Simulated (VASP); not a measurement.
# LiPb (R-3m) in VASP: notebook, part 2 of 2

VASP 6.6.1. The steps go on from the part before.

**4. Single point, PBEsol**

Input file INCAR:

```
SYSTEM = LiPb
ALGO = Fast ; EDIFF = 1E-6
ENCUT = 520 ; GGA = PS
ISIF = 2 ; ISMEAR = 0
LASPH = .TRUE. ; LCHARG = .FALSE.
LREAL = .FALSE. ; LWAVE = .FALSE.
NBANDS = 16 ; NELM = 80
PREC = Accurate ; SIGMA = 0.15
```

Input file KPOINTS:

```
k-points
0
G
  18 18 18
  0 0 0
```

Input file POSCAR:

```
LiPb
1.0
    2.2846953857      1.3190694959      2.4569254955
   -2.2846953857      1.3190694959      2.4569254955
    0.0000000000     -2.6381389919      2.4569254955
Li Pb
1 1
Direct
    0.5000000000      0.5000000000      0.5000000000
    0.0000000000      0.0000000000      0.0000000000
```

Potentials or basis: VASP PAW PBE potentials, release 64 (Li_sv, Pb_d).

On the command line:

```console
> cat potpaw_PBE.64/Li_sv/POTCAR potpaw_PBE.64/Pb_d/POTCAR > POTCAR
> mpirun -np 1 vasp_std > vasp.out
```

OUTCAR:

```text
SYSTEM = LiPb
   EDIFF = 1E-6
   ENCUT = 520
   GGA = PS
   ISIF = 2
   ISMEAR = 0
   LASPH = .TRUE.
   LREAL = .FALSE.
   NELM = 80
   PREC = Accurate

 ion  position               nearest neighbor table
   1  0.500  0.500  0.500-   2 2.91   2 2.91   2 2.91   2 2.91   2 2.91   2 2.91
   2  0.000  0.000  0.000-   1 2.91   1 2.91   1 2.91   1 2.91   1 2.91   1 2.91

  LATTYP: Found a trigonal (rhomboedric) cell.
 ALAT       =     3.6050326255
 COS(alpha) =     0.1967176845

  Lattice vectors:

 A1 = (   2.2846953857,   1.3190694959,   2.4569254955)
 A2 = (  -2.2846953857,   1.3190694959,   2.4569254955)
 A3 = (   0.0000000000,  -2.6381389919,   2.4569254955)

Analysis of symmetry for initial positions (statically):
=====================================================================
 Subroutine PRICEL returns:
 Original cell was already a primitive cell.

 Routine SETGRP: Setting up the symmetry group for a
 trigonal (rhombohedral) supercell.

 Subroutine GETGRP returns: Found 12 space group operations
 (whereof 12 operations were pure point group operations)
 out of a pool of 12 trial point group operations.

The static configuration has the point symmetry D_3d.

Analysis of symmetry for dynamics (positions and initial velocities):
=====================================================================
 Subroutine PRICEL returns:
 Original cell was already a primitive cell.

 Routine SETGRP: Setting up the symmetry group for a
 trigonal (rhombohedral) supercell.

 Subroutine GETGRP returns: Found 12 space group operations
 (whereof 12 operations were pure point group operations)
 out of a pool of 12 trial point group operations.

[... 113 lines left out ...]
   EMIN   =  10.00;   EMAX   =-10.00  energy-range for DOS
   EFERMI =   0.00;   METHOD = LEGACY
   ISMEAR =     0;   SIGMA  =   0.15  broadening in eV -4-tet -1-fermi 0-gaus
   EFERMI_NEDOS =   21; number of points for ismear=-14 and -15
   IALGO  =     68    algorithm
   IMIX   =      4    mixing-type and parameters
     AMIX     =   0.40;   BMIX     =  1.00
     AMIX_MAG =   1.60;   BMIX_MAG =  1.00
  volume/ion in A,a.u.               =      22.21       149.90
  Fermi-wavevector in a.u.,A,eV,Ry     =   1.188533  2.246002 19.219749  1.412612
  Thomas-Fermi vector in A             =   2.324661
   LORBIT       =      0    0 simple, 1 ext, 2 COOP (PROOUT), +10 PAW based schemes
   GGA     = PS    functional components
   LHFCALC =     F    Hartree Fock is set to
   AEXX    =    0.0000 exact exchange contribution
   IVDW    =     0    specifies the selected vdW correction
   LEPSILON=     F    determine dielectric tensor
   LRPA    =     F    only Hartree local field effects (RPA)
 non-spin polarized calculation
 RMM-DIIS sequential band-by-band and
 Gauss-broadening in eV      SIGMA  =   0.15
  energy-cutoff  :      520.00
  volume of cell :       44.43
 maximum number of plane-waves:      1222
   NGX = 13   NGY = 13   NGZ = 13

 number of electron      17.0000004 magnetization

 Free energy of the ion-electron system (eV)
  ---------------------------------------------------
  ext. energy  EPLUGINS =         0.00000000
  ---------------------------------------------------
  free energy    TOTEN  =        -6.37507597 eV

  energy without entropy =       -6.36598420  energy(sigma->0) =       -6.37053008

 E-fermi :   5.2751     XC(G=0):  -9.5563

 val. band max:        5.2683187577   @ k =  -0.1667   0.2222   0.1667
 cond. band min:       5.2768484428   @ k =  -0.3889   0.2778   0.2222
 fundamental gap:      0.0085296851
 Fermi energy:         5.2750641920

 k-point     1 :       0.0000    0.0000    0.0000
  band No.  band energies     occupation
      1     -40.5303      2.00000
      2     -11.5086      2.00000
      3     -11.5086      2.00000
      4     -11.3304      2.00000
      5     -11.3304      2.00000
      6     -11.3134      2.00000
[... 433 lines left out ...]
      3     -11.4384      2.00000
      4     -11.3502      2.00000
      5     -11.3413      2.00000
      6     -11.3192      2.00000
[... 8 lines left out ...]
     15      15.9546      0.00000
     16      17.3045      0.00000

 [... further k-points ...]

------------------------ aborting loop because EDIFF is reached ----------------------------------------

  FORCE on cell =-STRESS in cart. coord.  units (eV):
  Direction    XX          YY          ZZ          XY          YZ          ZX
  --------------------------------------------------------------------------------------
  -------------------------------------------------------------------------------------
  Total        0.5062142      0.5062142     -1.2535511      0.0000000      0.0000000     -0.0000000
  in kB       18.2560032     18.2560032    -45.2078029      0.0000000      0.0000000     -0.0000000
  external PRESSURE =      -2.8985989 kB  Pullay stress =       0.0000000 kB

 VOLUME and BASIS-vectors are now :
 -----------------------------------------------------------------------------
  energy-cutoff  :      520.00
  volume of cell :       44.43
      direct lattice vectors                 reciprocal lattice vectors
     2.284695386  1.319069496  2.456925496     0.218847555  0.126351695  0.135670916
    -2.284695386  1.319069496  2.456925496    -0.218847555  0.126351695  0.135670916
     0.000000000 -2.638138992  2.456925496     0.000000000 -0.252703390  0.135670916

 POSITION                                       TOTAL-FORCE (eV/Angst)
 -----------------------------------------------------------------------------------
      0.00000     -0.00000      3.68539         0.000000      0.000000      0.000000
      0.00000      0.00000      0.00000        -0.000000      0.000000     -0.000000
 -----------------------------------------------------------------------------------
    total drift:                                0.000000      0.000000      0.000000

  FREE ENERGIE OF THE ION-ELECTRON SYSTEM (eV)
  ---------------------------------------------------
  free  energy   TOTEN  =        -6.3750759678 eV

  energy  without entropy=       -6.3659841982  energy(sigma->0) =       -6.37053008
```

OSZICAR:

```text
N       E                     dE             d eps       ncg     rms          rms(c)
DAV:   1     0.133120691365E+03    0.13312E+03   -0.77621E+03 18608   0.114E+03
DAV:   2     0.272979328676E+01   -0.13039E+03   -0.12526E+03 20480   0.307E+02
DAV:   3    -0.622634440816E+01   -0.89561E+01   -0.88561E+01 34304   0.727E+01
DAV:   4    -0.643347954622E+01   -0.20714E+00   -0.20637E+00 22424   0.878E+00
DAV:   5    -0.644066869100E+01   -0.71891E-02   -0.71870E-02 29928   0.168E+00    0.124E+00
RMM:   6    -0.638722307757E+01    0.53446E-01   -0.61071E-02 22893   0.308E+00    0.595E-01
RMM:   7    -0.637541255514E+01    0.11811E-01   -0.32475E-02 23094   0.171E+00    0.169E-01
RMM:   8    -0.637485978922E+01    0.55277E-03   -0.56133E-03 30379   0.931E-01    0.215E-02
RMM:   9    -0.637502757340E+01   -0.16778E-03   -0.16652E-03 32922   0.351E-01    0.259E-02
RMM:  10    -0.637505205710E+01   -0.24484E-04   -0.40046E-04 31381   0.269E-01    0.150E-02
RMM:  11    -0.637506924964E+01   -0.17193E-04   -0.19193E-04 32454   0.132E-01    0.150E-02
RMM:  12    -0.637507019930E+01   -0.94966E-06   -0.72595E-05 31469   0.107E-01    0.233E-03
RMM:  13    -0.637507398200E+01   -0.37827E-05   -0.33663E-05 32628   0.526E-02    0.317E-03
RMM:  14    -0.637507532813E+01   -0.13461E-05   -0.12879E-05 31374   0.320E-02    0.145E-03
RMM:  15    -0.637507596777E+01   -0.63963E-06   -0.62100E-06 29251   0.198E-02
   1 F= -.63750760E+01 E0= -.63705301E+01  d E =-.909177E-02
```

Run time: 4.1 min. Hardware: 1 thread of Intel Xeon Platinum 8488C (Sapphire Rapids), shared host; peak memory 0.46 GiB.

Results:

| Quantity | Value |
| --- | --- |
| Free energy | -6.3751 eV |
| Band gap on the k mesh | zero (an odd number of electrons rules out a gap without spin polarisation) |

Caveat: the cutoff is under 1.25 times the usual one of these potentials, so pressure, stress and relaxed cells hold a basis-set (Pulay) error; the PAW data sets were made with another functional, which shifts forces and pressure a little; spin-orbit coupling is left out, which moves the levels of the heavy elements.

**5. Summary**

```csv
cell,gap on the mesh (eV)
"a = 3.545 Å, angles 87.6°, 2 atoms",none
"a = 3.575 Å, angles 97.4°, 2 atoms",none
"a = 3.605 Å, angles 78.7°, 2 atoms",none
```

Alike in all rows: task single point; level PBEsol; potentials or basis VASP PAW PBE potentials, release 64 (Li_sv, Pb_d); no spin polarisation; k mesh 18 × 18 × 18; cutoff (eV) 520; smearing gaussian 0.15 eV.

Caveats: the cutoff is under 1.25 times the usual one of these potentials, so pressure, stress and relaxed cells hold a basis-set (Pulay) error; the PAW data sets were made with another functional, which shifts forces and pressure a little; spin-orbit coupling is left out, which moves the levels of the heavy elements.

Total energies depend on the potentials used, so only differences within one code and one set of settings carry meaning.
